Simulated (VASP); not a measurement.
# YSi2Ir2 (P4/nmm) in VASP: single point with r2SCAN

Aim: the single point of YSi2Ir2 with r2SCAN.

Everything below comes from runs of VASP 6.6.1. Logs are shortened: lines on timing, memory, paths and dates and some standing lists are left out, and cuts for length are marked.

## 1. The cell of the first run

It takes space group P4/nmm (No. 129, tetragonal). Conventional cell: a = 3.981 Å, b = 3.981 Å, c = 9.515 Å, α = 90.00°, β = 90.00°, γ = 90.00°. Y (site symmetry 4mm) has 9 Ir at 3.03 to 3.58 Å and 9 Si at 3.04 to 3.67 Å and 4 Y at 3.98 Å within 4.0 Å. Si (site symmetry -4m2) has 4 Ir at 2.34 Å and 4 Si at 2.81 Å and 4 Y at 3.07 Å within 3.1 Å. Within 3.1 Å of Si (site symmetry 4mm) lie 5 Ir at 2.27 to 2.35 Å and 4 Y at 3.04 Å. Ir (site symmetry -4m2) has 4 Si at 2.35 Å and 4 Ir at 2.81 Å and 4 Y at 3.13 Å within 3.2 Å. Ir (site symmetry 4mm) has 5 Si at 2.27 to 2.34 Å and 4 Y at 3.03 Å within 3.1 Å.

## 2. Single point, r2SCAN (15.08 Å³/atom)

POSCAR reads:

```
YSi2Ir2
1.0
    3.9809160301      0.0000000000      0.0000000000
    0.0000000000      3.9809160301      0.0000000000
    0.0000000000      0.0000000000      9.5154282581
Y Si Ir
2 4 4
Direct
    0.5000000000      0.0000000000      0.2536803365
    0.0000000000      0.5000000000      0.7463196635
    0.0000000000      0.0000000000      0.5000000000
    0.5000000000      0.5000000000      0.5000000000
    0.5000000000      0.0000000000      0.8683124143
    0.0000000000      0.5000000000      0.1316875857
    0.0000000000      0.0000000000      0.0000000000
    0.5000000000      0.5000000000      0.0000000000
    0.5000000000      0.0000000000      0.6298668026
    0.0000000000      0.5000000000      0.3701331974
```

INCAR.step1 reads:

```
  PREC = Accurate
  ENCUT = 520
  ISMEAR = 0
  SIGMA = 0.1
  LREAL = False
  LASPH = True
  NELM = 100
  NBANDS = 48
  GGA = PE
  ALGO = Normal
  EDIFF = 1E-4
  LWAVE = True
  LCHARG = False
```

INCAR.step2 reads:

```
  PREC = Accurate
  ENCUT = 520
  EDIFF = 1E-6
  ISMEAR = 0
  SIGMA = 0.1
  LREAL = False
  LASPH = True
  NELM = 100
  ALGO = Normal
  ISIF = 2
  LWAVE = False
  LCHARG = False
  METAGGA = R2SCAN
  LMIXTAU = True
  NBANDS = 48
  ISTART = 1
```

KPOINTS reads:

```
Automatic mesh
0
Gamma
  10 10 4
```

Potentials or basis: VASP PAW PBE potentials, release 64 (Y_sv, Si, Ir).

The run is started by

```console
$ cat potpaw_PBE.64/Y_sv/POTCAR potpaw_PBE.64/Si/POTCAR potpaw_PBE.64/Ir/POTCAR > POTCAR
$ cp INCAR.step1 INCAR
$ mpirun -np 1 vasp_std > vasp.out
$ cp INCAR.step2 INCAR
$ mpirun -np 1 vasp_std > vasp.out
```

OUTCAR:

```text
PREC = Accurate
   ENCUT = 520
   EDIFF = 1E-6
   ISMEAR = 0
   LREAL = False
   LASPH = True
   NELM = 100
   ISIF = 2
   METAGGA = R2SCAN
   ISTART = 1

 ion  position               nearest neighbor table
   1  0.500  0.000  0.254-  10 3.03  10 3.03  10 3.03  10 3.03   6 3.04   6 3.04   6 3.04   6 3.04
                             4 3.07   3 3.07   4 3.07   3 3.07   7 3.13   8 3.13   7 3.13   8 3.13
   2  0.000  0.500  0.746-   9 3.03   9 3.03   9 3.03   9 3.03   5 3.04   5 3.04   5 3.04   5 3.04
                             3 3.07   3 3.07   4 3.07   4 3.07   8 3.13   8 3.13   7 3.13   7 3.13
   3  0.000  0.000  0.500-   9 2.34  10 2.34  10 2.34   9 2.34   4 2.81   4 2.81   4 2.81   4 2.81
                             1 3.07   2 3.07   2 3.07   1 3.07
   4  0.500  0.500  0.500-   9 2.34  10 2.34   9 2.34  10 2.34   3 2.81   3 2.81   3 2.81   3 2.81
                             2 3.07   1 3.07   2 3.07   1 3.07
   5  0.500  0.000  0.868-   9 2.27   8 2.35   7 2.35   8 2.35   7 2.35   2 3.04   2 3.04   2 3.04
                             2 3.04   1 3.67
   6  0.000  0.500  0.132-  10 2.27   8 2.35   7 2.35   7 2.35   8 2.35   1 3.04   1 3.04   1 3.04
                             1 3.04   2 3.67
   7  0.000  0.000  0.000-   5 2.35   6 2.35   6 2.35   5 2.35   8 2.81   8 2.81   8 2.81   8 2.81
                             1 3.13   2 3.13   2 3.13   1 3.13
   8  0.500  0.500  0.000-   5 2.35   6 2.35   5 2.35   6 2.35   7 2.81   7 2.81   7 2.81   7 2.81
                             2 3.13   1 3.13   2 3.13   1 3.13
   9  0.500  0.000  0.630-   5 2.27   4 2.34   3 2.34   4 2.34   3 2.34   2 3.03   2 3.03   2 3.03
                             2 3.03   1 3.58
  10  0.000  0.500  0.370-   6 2.27   4 2.34   3 2.34   3 2.34   4 2.34   1 3.03   1 3.03   1 3.03
                             1 3.03   2 3.58

  LATTYP: Found a simple tetragonal cell.
 ALAT       =     3.9809160301
 C/A-ratio  =     2.3902609817

  Lattice vectors:

 A1 = (   3.9809160301,   0.0000000000,   0.0000000000)
 A2 = (   0.0000000000,   3.9809160301,   0.0000000000)
 A3 = (   0.0000000000,   0.0000000000,   9.5154282581)

Analysis of symmetry for initial positions (statically):
=====================================================================
 Subroutine PRICEL returns:
 Original cell was already a primitive cell.

 Routine SETGRP: Setting up the symmetry group for a
 simple tetragonal supercell.

 Subroutine GETGRP returns: Found 16 space group operations
 (whereof  8 operations were pure point group operations)
 out of a pool of 16 trial point group operations.

The static configuration has the point symmetry D_2d.
 The point group associated with its full space group is D_4h.

Analysis of symmetry for dynamics (positions and initial velocities):
=====================================================================
 Subroutine PRICEL returns:
 Original cell was already a primitive cell.

 Routine SETGRP: Setting up the symmetry group for a
 simple tetragonal supercell.

 Subroutine GETGRP returns: Found 16 space group operations
 (whereof  8 operations were pure point group operations)
 out of a pool of 16 trial point group operations.

The dynamic configuration has the point symmetry D_2d.
 The point group associated with its full space group is D_4h.

 Subroutine INISYM returns: Found 16 space group operations
 (whereof  8 operations are pure point group operations),
 and found     1 'primitive' translations

----------------------------------------------------------------------------------------

                                     Primitive cell

  volume of cell :     150.7976

  direct lattice vectors                    reciprocal lattice vectors
     3.980916030  0.000000000  0.000000000     0.251198466  0.000000000  0.000000000
     0.000000000  3.980916030  0.000000000     0.000000000  0.251198466  0.000000000
     0.000000000  0.000000000  9.515428258     0.000000000  0.000000000  0.105092485

  length of vectors
     3.980916030  3.980916030  9.515428258     0.251198466  0.251198466  0.105092485

  position of ions in fractional coordinates (direct lattice)
     0.500000000  0.000000000  0.253680336
     0.000000000  0.500000000  0.746319664
     0.000000000  0.000000000  0.500000000
     0.500000000  0.500000000  0.500000000
     0.500000000  0.000000000  0.868312414
[... 25 lines left out ...]
 generate k-points for:   10   10    4

 Generating k-lattice:

  Cartesian coordinates                     Fractional coordinates (reciprocal lattice)
     0.025119847  0.000000000  0.000000000     0.100000000  0.000000000  0.000000000
     0.000000000  0.025119847  0.000000000     0.000000000  0.100000000  0.000000000
     0.000000000  0.000000000  0.026273121     0.000000000  0.000000000  0.250000000

  Length of vectors
     0.025119847  0.025119847  0.026273121

  Shift w.r.t. Gamma in fractional coordinates (k-lattice)
     0.000000000  0.000000000  0.000000000

 Subroutine IBZKPT returns following result:
 ===========================================

 Found     63 irreducible k-points:

 Following reciprocal coordinates:
            Coordinates               Weight
  0.000000  0.000000  0.000000      1.000000
  0.100000  0.000000  0.000000      4.000000
  0.200000  0.000000  0.000000      4.000000
  0.300000  0.000000  0.000000      4.000000
  0.400000  0.000000  0.000000      4.000000
  0.500000  0.000000  0.000000      2.000000
[... 16 lines left out ...]
  0.100000  0.000000  0.250000      8.000000
  0.200000  0.000000  0.250000      8.000000
 [... further k-points ...]
   k-points           NKPTS =     63   k-points in BZ     NKDIM =     63   number of bands    NBANDS=     48
   number of dos      NEDOS =    301   number of ions     NIONS =     10
   total plane-waves  NPLWV =  64800
   dimension x,y,z NGX =    30 NGY =   30 NGZ =   72
   dimension x,y,z NGXF=    60 NGYF=   60 NGZF=  144
   ions per type =               2   4   4
   NGX,Y,Z   is equivalent  to a cutoff of  12.53, 12.53, 12.58 a.u.
   NGXF,Y,Z  is equivalent  to a cutoff of  25.06, 25.06, 25.16 a.u.
 SYSTEM =  unknown system
   PREC   = accura    normal or accurate (medium, high low for compatibility)
   ISTART =      1    job   : 0-new  1-cont  2-samecut
   ICHARG =      0    charge: 1-file 2-atom 10-const
   ISPIN  =      1    spin polarized calculation?
   LNONCOLLINEAR =      F non collinear calculations
   LSORBIT =      F    spin-orbit coupling
   LASPH  =      T    aspherical Exc in radial PAW
   ENCUT  =  520.0 eV  38.22 Ry    6.18 a.u.   7.40  7.40 17.69*2*pi/ulx,y,z
   NELM   =    100;   NELMIN=  2; NELMDL=  0     # of ELM steps
   EDIFF  = 0.1E-05   stopping-criterion for ELM
   LREAL  =      F    real-space projection
   EDIFFG = 0.1E-04   stopping-criterion for IOM
   NSW    =      0    number of steps for IOM
   IBRION =     -1    ionic relax: 0-MD 1-quasi-New 2-CG
   NFREE  =      0    steps in history (QN), initial steepest desc. (CG)
   ISIF   =      2    stress and relaxation
   ISYM   =      2    0-nonsym 1-usesym 2-fastsym
   POTIM  = 0.5000    time-step for ionic-motion
   TEBEG  =    0.0;   TEEND  =   0.0 temperature during run
   PSTRESS=    0.0 pullay stress
   NELECT =      74.0000    total number of electrons
   NUPDOWN=      -1.0000    fix difference up-down
   EMIN   =  10.00;   EMAX   =-10.00  energy-range for DOS
   EFERMI =   0.00;   METHOD = LEGACY
   ISMEAR =     0;   SIGMA  =   0.10  broadening in eV -4-tet -1-fermi 0-gaus
   EFERMI_NEDOS =   21; number of points for ismear=-14 and -15
   IALGO  =     38    algorithm
   IMIX   =      4    mixing-type and parameters
     AMIX     =   0.40;   BMIX     =  1.00
     AMIX_MAG =   1.60;   BMIX_MAG =  1.00
  volume/ion in A,a.u.               =      15.08       101.76
  Fermi-wavevector in a.u.,A,eV,Ry     =   1.291281  2.440166 22.686429  1.667405
  Thomas-Fermi vector in A             =   2.423060
   LORBIT       =      0    0 simple, 1 ext, 2 COOP (PROOUT), +10 PAW based schemes
   METAGGA = R2SCAN    functional components
   LHFCALC =     F    Hartree Fock is set to
   AEXX    =    0.0000 exact exchange contribution
   IVDW    =     0    specifies the selected vdW correction
   LEPSILON=     F    determine dielectric tensor
   LRPA    =     F    only Hartree local field effects (RPA)
 non-spin polarized calculation
 Gauss-broadening in eV      SIGMA  =   0.10
  energy-cutoff  :      520.00
  volume of cell :      150.80
 maximum number of plane-waves:      4107
 NGX is ok and might be reduce to    30
   NGX = 15   NGY = 15   NGZ = 35

 number of electron      74.0000012 magnetization

 Free energy of the ion-electron system (eV)
  ---------------------------------------------------
  ext. energy  EPLUGINS =         0.00000000
  ---------------------------------------------------
  free energy    TOTEN  =      -295.73508437 eV

  energy without entropy =     -295.71103405  energy(sigma->0) =     -295.72305921

 E-fermi :   9.0976     XC(G=0): -13.2090

 val. band max:        9.0861821701   @ k =   0.4000   0.3000   0.2500
 cond. band min:       9.1072744602   @ k =   0.4000   0.1000   0.2500
 fundamental gap:      0.0210922901
 Fermi energy:         9.0976047504

 k-point     1 :       0.0000    0.0000    0.0000
  band No.  band energies     occupation
      1     -34.5042      2.00000
      2     -34.5032      2.00000
      3     -14.0696      2.00000
      4     -14.0292      2.00000
      5     -13.8651      2.00000
      6     -13.8651      2.00000
[... 1213 lines left out ...]
     47      13.6492      0.00000
     48      13.9502      0.00000

 [... further k-points ...]

------------------------ aborting loop because EDIFF is reached ----------------------------------------

  FORCE on cell =-STRESS in cart. coord.  units (eV):
  Direction    XX          YY          ZZ          XY          YZ          ZX
  --------------------------------------------------------------------------------------
  -------------------------------------------------------------------------------------
  Total       22.1323485     22.1323485     22.0878356      0.0000000      0.0000000      0.0000000
  in kB      235.1493100    235.1493100    234.6763746      0.0000000      0.0000000      0.0000000
  external PRESSURE =     234.9916648 kB  Pullay stress =       0.0000000 kB

 VOLUME and BASIS-vectors are now :
 -----------------------------------------------------------------------------
  energy-cutoff  :      520.00
  volume of cell :      150.80
      direct lattice vectors                 reciprocal lattice vectors
     3.980916030  0.000000000  0.000000000     0.251198466  0.000000000  0.000000000
     0.000000000  3.980916030  0.000000000     0.000000000  0.251198466  0.000000000
     0.000000000  0.000000000  9.515428258     0.000000000  0.000000000  0.105092485

 POSITION                                       TOTAL-FORCE (eV/Angst)
 -----------------------------------------------------------------------------------
      1.99046      0.00000      2.41388        -0.000000      0.000000      0.002567
      0.00000      1.99046      7.10155         0.000000      0.000000     -0.002567
      0.00000      0.00000      4.75771         0.000000      0.000000      0.000000
      1.99046      1.99046      4.75771         0.000000     -0.000000      0.000000
      1.99046      0.00000      8.26236         0.000000      0.000000     -0.049041
      0.00000      1.99046      1.25306         0.000000     -0.000000      0.049041
      0.00000      0.00000      0.00000         0.000000      0.000000      0.000000
      1.99046      1.99046      0.00000         0.000000     -0.000000      0.000000
      1.99046      0.00000      5.99345         0.000000      0.000000      0.063641
      0.00000      1.99046      3.52198        -0.000000     -0.000000     -0.063641
 -----------------------------------------------------------------------------------
    total drift:                                0.000000      0.000000     -0.000000

  FREE ENERGIE OF THE ION-ELECTRON SYSTEM (eV)
  ---------------------------------------------------
  free  energy   TOTEN  =      -295.7350843699 eV

  energy  without entropy=     -295.7110340464  energy(sigma->0) =     -295.72305921
```

Run time: 33 min. Hardware: 1 thread of Intel Xeon 6975P-C (Granite Rapids), shared host; peak memory 0.55 GiB.

Results:

* Free energy: -295.7351 eV
* Pressure: 23.5 GPa
* Largest force: 0.064 eV/Å
* Band gap on the k mesh: zero (bands 37 and 38 overlap by 2.54 eV)

Forces on the atoms (eV/Å):
```
Y    0.000  0.000  0.003
Y    0.000  0.000 -0.003
Si   0.000  0.000  0.000
Si   0.000  0.000  0.000
Si   0.000  0.000 -0.049
Si   0.000  0.000  0.049
Ir   0.000  0.000  0.000
Ir   0.000  0.000  0.000
Ir   0.000  0.000  0.064
Ir   0.000  0.000 -0.064
```

Caveat: the cell stands under pressure; the PAW data sets were made with another functional, which shifts forces and pressure a little; spin-orbit coupling is left out, which moves the levels of the heavy elements.

The gap in the log of VASP goes by the Fermi energy; the results here count the filled bands.